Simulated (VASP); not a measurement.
# H3C2: molecular dynamics, part 3 of 4

What do the atoms of H3C2 do when heated? The start is a cell from a database of measured crystal structures.

VASP 6.6.1; LDA; plane waves and PAW (C, H).

So far. Step 5 (Going on with the relaxation): The run ended after 4 ionic steps, 0.000 eV below its first step, once forces and stress met EDIFFG = -0.03.

## (6) Molecular dynamics

System of this step: H3C2. It takes space group C2/m (No. 12, monoclinic). The conventional cell has a = 7.013 Å, b = 6.006 Å, c = 3.809 Å, α = 90.00°, β = 101.17°, γ = 90.00°. C has 3 H at 1.11 Å and 1 C at 1.44 Å nearest. Nearest to C lie 2 C at 1.21 to 1.44 Å. Nearest to H lie 1 C at 1.11 Å. H has 1 C at 1.11 Å nearest. Farther neighbours are not listed.

Few k-points, a looser threshold and, at fixed cell, a modest cutoff make many steps affordable, at some cost in the accuracy of forces and more in that of pressure. The electronic smearing is set to the highest ionic temperature of the stage, and to no less than 300 K.

File INCAR:

```
SYSTEM = H3C2
PREC = Normal
ENCUT = 340
EDIFF = 1E-04
NELM = 120
ISMEAR = -1
SIGMA = 0.0776
LREAL = Auto
ALGO = VeryFast
GGA = CA
NBANDS = 72
LWAVE = .FALSE.
LCHARG = .FALSE.
NCORE = 4
LASPH = .TRUE.
IBRION = 0
NSW = 250
POTIM = 0.5
TEBEG = 900
TEEND = 900
ISYM = 0
ISIF = 2
NELMIN = 4
MAXMIX = 40
NBLOCK = 1
RANDOM_SEED = 912667 0 0
NWRITE = 1
MDALGO = 5
CSVR_PERIOD = 20
```

File POSCAR:

```
H3C2
1.0
   -0.7495509772      6.0062626098      3.7346790927
   -0.7495509772     -6.0062626098      3.7346790927
    7.7627475142      0.0000000000     -3.7131388827
C H
16 24
Direct
    0.7176122004      0.7176122005      0.7213805481
    0.2176122004      0.2176122004      0.7213805481
    0.2176122005      0.7176122004      0.2213805481
    0.7176122004      0.2176122004      0.2213805481
    0.2823877996      0.2823877996      0.2786194519
    0.7823877996      0.7823877996      0.2786194519
    0.7823877996      0.2823877996      0.7786194519
    0.2823877996      0.7823877996      0.7786194519
    0.9157641040      0.9157641040      0.9176184809
    0.4157641040      0.4157641040      0.9176184809
    0.4157641040      0.9157641040      0.4176184809
    0.9157641040      0.4157641040      0.4176184809
    0.0842358960      0.0842358960      0.0823815191
    0.5842358960      0.5842358960      0.0823815191
    0.5842358960      0.0842358960      0.5823815191
    0.0842358960      0.5842358960      0.5823815191
    0.2185233369      0.3674748188      0.3600444758
    0.7185233369      0.8674748188      0.3600444758
    0.7185233369      0.3674748188      0.8600444758
    0.2185233369      0.8674748188      0.8600444758
    0.6325251812      0.7814766631      0.6399555241
    0.1325251813      0.2814766631      0.6399555241
    0.1325251813      0.7814766631      0.1399555242
    0.6325251813      0.2814766631      0.1399555242
    0.7814766631      0.6325251812      0.6399555241
    0.2814766631      0.1325251813      0.6399555241
    0.2814766631      0.6325251813      0.1399555242
    0.7814766631      0.1325251813      0.1399555242
    0.3674748188      0.2185233369      0.3600444758
    0.8674748188      0.7185233369      0.3600444758
    0.8674748188      0.2185233369      0.8600444758
    0.3674748188      0.7185233369      0.8600444758
    0.5709421187      0.5709421187      0.7192183397
    0.0709421187      0.0709421187      0.7192183397
    0.0709421187      0.5709421187      0.2192183397
    0.5709421187      0.0709421187      0.2192183397
    0.4290578813      0.4290578813      0.2807816603
    0.9290578813      0.9290578813      0.2807816603
    0.9290578813      0.4290578813      0.7807816603
    0.4290578813      0.9290578813      0.7807816603
```

File KPOINTS:

```
Automatic mesh
0
Gamma
1 1 1
0 0 0
```

PAW data sets: C and H (LDA family, release 64).

On the command line:

```sh
mpirun -np 4 vasp_gam
```

What it wrote:

```text
[banner, memory and clock lines left out]
running    4 mpi-ranks, on    1 nodes
 distrk:  each k-point on    4 cores,    1 groups
 distr:  one band on    4 cores,    1 groups

 POSCAR found type information on POSCAR C H
 POSCAR found :  2 types and      40 ions
 LDA part: xc-table for (Slater(with rela. corr.)+CA(PZ))
 , standard interpolation
 POSCAR, INCAR and KPOINTS ok, starting setup
 FFT: planning ... GRIDC
 FFT: planning ... GRID_SOFT
 FFT: planning ... GRID
 WAVECAR not read
 prediction of wavefunctions initialized - no I/O
 entering main loop
       N       E                     dE             d eps       ncg     rms          rms(c)
RMM:   1     0.893551131949E+03    0.89355E+03   -0.23669E+04    72   0.663E+02
RMM:   2     0.176456623479E+03   -0.71709E+03   -0.73130E+03    72   0.185E+02
RMM:   3    -0.247778294433E+02   -0.20123E+03   -0.25082E+03    72   0.114E+02
RMM:   4    -0.183804509619E+03   -0.15903E+03   -0.12072E+03    72   0.852E+01
RMM:   5    -0.243563577981E+03   -0.59759E+02   -0.40375E+02    72   0.496E+01
RMM:   6    -0.261143740742E+03   -0.17580E+02   -0.13628E+02    72   0.299E+01
RMM:   7    -0.265502802975E+03   -0.43591E+01   -0.40598E+01    72   0.155E+01
RMM:   8    -0.266888714223E+03   -0.13859E+01   -0.12466E+01    72   0.860E+00
RMM:   9    -0.267399924512E+03   -0.51121E+00   -0.49738E+00   147   0.457E+00
RMM:  10    -0.267503293576E+03   -0.10337E+00   -0.99431E-01   151   0.220E+00
RMM:  11    -0.267521365036E+03   -0.18071E-01   -0.16879E-01   154   0.884E-01
RMM:  12    -0.267524879335E+03   -0.35143E-02   -0.34699E-02   148   0.380E-01    0.259E+01
RMM:  13    -0.245043847845E+03    0.22481E+02   -0.37395E+01   230   0.141E+01    0.131E+01
RMM:  14    -0.241341819265E+03    0.37020E+01   -0.68174E+00   191   0.604E+00    0.538E+00
RMM:  15    -0.241065787324E+03    0.27603E+00   -0.31176E-01   144   0.170E+00    0.102E+00
RMM:  16    -0.241066335742E+03   -0.54842E-03   -0.71573E-02   144   0.887E-01    0.305E-01
RMM:  17    -0.241066454720E+03   -0.11898E-03   -0.96876E-03   145   0.337E-01    0.855E-02
RMM:  18    -0.241066410189E+03    0.44531E-04   -0.18529E-03   143   0.137E-01    0.816E-02
RMM:  19    -0.241066491966E+03   -0.81777E-04   -0.52864E-04   124   0.647E-02
      1 T=   928. E= -.23638755E+03 F= -.24106649E+03 E0= -.24106649E+03  EK= 0.46789E+01 SP= 0.00E+00 SK= 0.00E+00
 bond charge predicted
       N       E                     dE             d eps       ncg     rms          rms(c)
RMM:   1    -0.240944236823E+03    0.12217E+00   -0.56451E+00   144   0.885E+00    0.770E-01
RMM:   2    -0.240962548780E+03   -0.18312E-01   -0.25609E-01   144   0.216E+00    0.483E-01
RMM:   3    -0.240962215412E+03    0.33337E-03   -0.33359E-02   144   0.712E-01    0.247E-01
RMM:   4    -0.240962288291E+03   -0.72879E-04   -0.52024E-03   145   0.265E-01    0.876E-02
RMM:   5    -0.240962389396E+03   -0.10110E-03   -0.14318E-03   147   0.129E-01    0.409E-02
RMM:   6    -0.240962397974E+03   -0.85780E-05   -0.21737E-04   107   0.534E-02
      2 T=   911. E= -.23637200E+03 F= -.24096240E+03 E0= -.24096240E+03  EK= 0.45904E+01 SP= 0.00E+00 SK= 0.00E+00
[... from here on, the cycles between the ionic steps are left out ...]
      5 T=   674. E= -.23649024E+03 F= -.23988851E+03 E0= -.23988851E+03  EK= 0.33983E+01 SP= 0.00E+00 SK= 0.00E+00
      9 T=   562. E= -.23630109E+03 F= -.23913201E+03 E0= -.23913201E+03  EK= 0.28309E+01 SP= 0.00E+00 SK= 0.00E+00
     13 T=   624. E= -.23601971E+03 F= -.23916722E+03 E0= -.23916722E+03  EK= 0.31475E+01 SP= 0.00E+00 SK= 0.00E+00
     17 T=   561. E= -.23565363E+03 F= -.23848268E+03 E0= -.23848268E+03  EK= 0.28291E+01 SP= 0.00E+00 SK= 0.00E+00
     21 T=   702. E= -.23526522E+03 F= -.23880411E+03 E0= -.23880411E+03  EK= 0.35389E+01 SP= 0.00E+00 SK= 0.00E+00
     25 T=   880. E= -.23514850E+03 F= -.23958429E+03 E0= -.23958429E+03  EK= 0.44358E+01 SP= 0.00E+00 SK= 0.00E+00
     29 T=   708. E= -.23525750E+03 F= -.23882632E+03 E0= -.23882632E+03  EK= 0.35688E+01 SP= 0.00E+00 SK= 0.00E+00
     33 T=   690. E= -.23548444E+03 F= -.23896317E+03 E0= -.23896317E+03  EK= 0.34787E+01 SP= 0.00E+00 SK= 0.00E+00
     37 T=   652. E= -.23562435E+03 F= -.23891227E+03 E0= -.23891227E+03  EK= 0.32879E+01 SP= 0.00E+00 SK= 0.00E+00
     41 T=   499. E= -.23567091E+03 F= -.23818542E+03 E0= -.23818542E+03  EK= 0.25145E+01 SP= 0.00E+00 SK= 0.00E+00
     45 T=   695. E= -.23540331E+03 F= -.23890546E+03 E0= -.23890546E+03  EK= 0.35021E+01 SP= 0.00E+00 SK= 0.00E+00
     49 T=   678. E= -.23547216E+03 F= -.23889140E+03 E0= -.23889140E+03  EK= 0.34192E+01 SP= 0.00E+00 SK= 0.00E+00
     53 T=   503. E= -.23548647E+03 F= -.23801988E+03 E0= -.23801988E+03  EK= 0.25334E+01 SP= 0.00E+00 SK= 0.00E+00
     57 T=   504. E= -.23568019E+03 F= -.23822056E+03 E0= -.23822056E+03  EK= 0.25404E+01 SP= 0.00E+00 SK= 0.00E+00
     61 T=   552. E= -.23537632E+03 F= -.23815875E+03 E0= -.23815875E+03  EK= 0.27824E+01 SP= 0.00E+00 SK= 0.00E+00
     65 T=   559. E= -.23499974E+03 F= -.23781576E+03 E0= -.23781576E+03  EK= 0.28160E+01 SP= 0.00E+00 SK= 0.00E+00
     69 T=   715. E= -.23502981E+03 F= -.23863180E+03 E0= -.23863180E+03  EK= 0.36020E+01 SP= 0.00E+00 SK= 0.00E+00
     73 T=   608. E= -.23518799E+03 F= -.23825236E+03 E0= -.23825236E+03  EK= 0.30644E+01 SP= 0.00E+00 SK= 0.00E+00
     77 T=   550. E= -.23517896E+03 F= -.23795279E+03 E0= -.23795279E+03  EK= 0.27738E+01 SP= 0.00E+00 SK= 0.00E+00
     81 T=   576. E= -.23487225E+03 F= -.23777634E+03 E0= -.23777634E+03  EK= 0.29041E+01 SP= 0.00E+00 SK= 0.00E+00
     85 T=   433. E= -.23477636E+03 F= -.23696164E+03 E0= -.23696164E+03  EK= 0.21853E+01 SP= 0.00E+00 SK= 0.00E+00
     89 T=   513. E= -.23458273E+03 F= -.23716745E+03 E0= -.23716745E+03  EK= 0.25847E+01 SP= 0.00E+00 SK= 0.00E+00
     93 T=   681. E= -.23470797E+03 F= -.23814190E+03 E0= -.23814190E+03  EK= 0.34339E+01 SP= 0.00E+00 SK= 0.00E+00
     97 T=   589. E= -.23475626E+03 F= -.23772601E+03 E0= -.23772601E+03  EK= 0.29698E+01 SP= 0.00E+00 SK= 0.00E+00
    101 T=   702. E= -.23452184E+03 F= -.23806137E+03 E0= -.23806137E+03  EK= 0.35395E+01 SP= 0.00E+00 SK= 0.00E+00
    105 T=   773. E= -.23433283E+03 F= -.23822932E+03 E0= -.23822932E+03  EK= 0.38965E+01 SP= 0.00E+00 SK= 0.00E+00
    109 T=   632. E= -.23418573E+03 F= -.23736952E+03 E0= -.23736952E+03  EK= 0.31838E+01 SP= 0.00E+00 SK= 0.00E+00
    113 T=   597. E= -.23403866E+03 F= -.23704857E+03 E0= -.23704857E+03  EK= 0.30099E+01 SP= 0.00E+00 SK= 0.00E+00
    117 T=   685. E= -.23389368E+03 F= -.23734524E+03 E0= -.23734524E+03  EK= 0.34516E+01 SP= 0.00E+00 SK= 0.00E+00
    121 T=   679. E= -.23350953E+03 F= -.23693368E+03 E0= -.23693368E+03  EK= 0.34242E+01 SP= 0.00E+00 SK= 0.00E+00
    125 T=   689. E= -.23361242E+03 F= -.23708561E+03 E0= -.23708561E+03  EK= 0.34732E+01 SP= 0.00E+00 SK= 0.00E+00
    129 T=   775. E= -.23329845E+03 F= -.23720783E+03 E0= -.23720783E+03  EK= 0.39094E+01 SP= 0.00E+00 SK= 0.00E+00
    133 T=   803. E= -.23340427E+03 F= -.23745092E+03 E0= -.23745092E+03  EK= 0.40466E+01 SP= 0.00E+00 SK= 0.00E+00
    137 T=   925. E= -.23346467E+03 F= -.23812780E+03 E0= -.23812780E+03  EK= 0.46631E+01 SP= 0.00E+00 SK= 0.00E+00
    141 T=   938. E= -.23349439E+03 F= -.23822471E+03 E0= -.23822471E+03  EK= 0.47303E+01 SP= 0.00E+00 SK= 0.00E+00
    145 T=   941. E= -.23322890E+03 F= -.23797395E+03 E0= -.23797395E+03  EK= 0.47451E+01 SP= 0.00E+00 SK= 0.00E+00
    149 T=   900. E= -.23332181E+03 F= -.23785999E+03 E0= -.23785999E+03  EK= 0.45382E+01 SP= 0.00E+00 SK= 0.00E+00
    153 T=   864. E= -.23298902E+03 F= -.23734235E+03 E0= -.23734235E+03  EK= 0.43533E+01 SP= 0.00E+00 SK= 0.00E+00
    157 T=   728. E= -.23328087E+03 F= -.23695061E+03 E0= -.23695061E+03  EK= 0.36697E+01 SP= 0.00E+00 SK= 0.00E+00
    161 T=   898. E= -.23288928E+03 F= -.23741511E+03 E0= -.23741511E+03  EK= 0.45258E+01 SP= 0.00E+00 SK= 0.00E+00
    165 T=   974. E= -.23305369E+03 F= -.23796576E+03 E0= -.23796576E+03  EK= 0.49121E+01 SP= 0.00E+00 SK= 0.00E+00
    169 T=   941. E= -.23366380E+03 F= -.23840823E+03 E0= -.23840823E+03  EK= 0.47444E+01 SP= 0.00E+00 SK= 0.00E+00
    173 T=   912. E= -.23408404E+03 F= -.23868246E+03 E0= -.23868246E+03  EK= 0.45984E+01 SP= 0.00E+00 SK= 0.00E+00
    177 T=   927. E= -.23409956E+03 F= -.23877131E+03 E0= -.23877131E+03  EK= 0.46718E+01 SP= 0.00E+00 SK= 0.00E+00
    181 T=   910. E= -.23417359E+03 F= -.23876050E+03 E0= -.23876050E+03  EK= 0.45869E+01 SP= 0.00E+00 SK= 0.00E+00
    185 T=   771. E= -.23426982E+03 F= -.23815811E+03 E0= -.23815811E+03  EK= 0.38883E+01 SP= 0.00E+00 SK= 0.00E+00
    189 T=   690. E= -.23412736E+03 F= -.23760789E+03 E0= -.23760789E+03  EK= 0.34805E+01 SP= 0.00E+00 SK= 0.00E+00
    193 T=   801. E= -.23390480E+03 F= -.23794117E+03 E0= -.23794117E+03  EK= 0.40364E+01 SP= 0.00E+00 SK= 0.00E+00
    197 T=   795. E= -.23395898E+03 F= -.23796483E+03 E0= -.23796483E+03  EK= 0.40059E+01 SP= 0.00E+00 SK= 0.00E+00
    201 T=   776. E= -.23370449E+03 F= -.23761752E+03 E0= -.23761752E+03  EK= 0.39130E+01 SP= 0.00E+00 SK= 0.00E+00
    205 T=   865. E= -.23382147E+03 F= -.23818111E+03 E0= -.23818111E+03  EK= 0.43596E+01 SP= 0.00E+00 SK= 0.00E+00
    209 T=   838. E= -.23398664E+03 F= -.23820892E+03 E0= -.23820892E+03  EK= 0.42223E+01 SP= 0.00E+00 SK= 0.00E+00
    213 T=   800. E= -.23351079E+03 F= -.23754188E+03 E0= -.23754188E+03  EK= 0.40311E+01 SP= 0.00E+00 SK= 0.00E+00
    217 T=   911. E= -.23304551E+03 F= -.23763732E+03 E0= -.23763732E+03  EK= 0.45918E+01 SP= 0.00E+00 SK= 0.00E+00
    221 T=   943. E= -.23271511E+03 F= -.23746822E+03 E0= -.23746822E+03  EK= 0.47531E+01 SP= 0.00E+00 SK= 0.00E+00
    225 T=   913. E= -.23269668E+03 F= -.23729919E+03 E0= -.23729919E+03  EK= 0.46025E+01 SP= 0.00E+00 SK= 0.00E+00
    229 T=  1065. E= -.23250210E+03 F= -.23787256E+03 E0= -.23787256E+03  EK= 0.53705E+01 SP= 0.00E+00 SK= 0.00E+00
    233 T=   893. E= -.23290679E+03 F= -.23740859E+03 E0= -.23740859E+03  EK= 0.45018E+01 SP= 0.00E+00 SK= 0.00E+00
    237 T=   909. E= -.23288342E+03 F= -.23746570E+03 E0= -.23746570E+03  EK= 0.45823E+01 SP= 0.00E+00 SK= 0.00E+00
    241 T=  1004. E= -.23266609E+03 F= -.23772954E+03 E0= -.23772954E+03  EK= 0.50635E+01 SP= 0.00E+00 SK= 0.00E+00
    245 T=  1057. E= -.23209346E+03 F= -.23742088E+03 E0= -.23742088E+03  EK= 0.53274E+01 SP= 0.00E+00 SK= 0.00E+00
    249 T=  1040. E= -.23206389E+03 F= -.23730906E+03 E0= -.23730906E+03  EK= 0.52452E+01 SP= 0.00E+00 SK= 0.00E+00
Information: wavefunction orthogonal band   71  0.8863
 bond charge predicted
 prediction of wavefunctions
       N       E                     dE             d eps       ncg     rms          rms(c)
RMM:   1    -0.237465172336E+03   -0.15616E+00   -0.71739E-02   144   0.704E-01    0.600E-02
RMM:   2    -0.237466111127E+03   -0.93879E-03   -0.93390E-03   146   0.277E-01    0.404E-02
RMM:   3    -0.237466294195E+03   -0.18307E-03   -0.19984E-03   145   0.125E-01    0.236E-02
RMM:   4    -0.237466332438E+03   -0.38243E-04   -0.46221E-04   124   0.606E-02
    250 T=  1086. E= -.23199185E+03 F= -.23746633E+03 E0= -.23746633E+03  EK= 0.54745E+01 SP= 0.00E+00 SK= 0.00E+00
Information: wavefunction orthogonal band   69  0.8753
 bond charge predicted
 prediction of wavefunctions
 wavefunctions rotated
```

Wall time 2.5 min (4 MPI ranks of Intel Xeon 6975P-C (Granite Rapids), shared host); peak memory 0.48 GiB.

(Continued in part 4 of 4.)

[Lines on the potential files, build, host, timing and source positions are cut from VASP's logs without a mark.]

[Logs are printed without paths, hosts, clocks, repeated set-up lines and the standing remarks that a program may print on its own settings, such as how far it seeks lower states.]

[Hosts, paths, dates, database ids (printed as entryN), source tags and the programs' standing remarks are cut or masked in the printed files.]

[Runs that stopped without an error message from VASP are left out.]
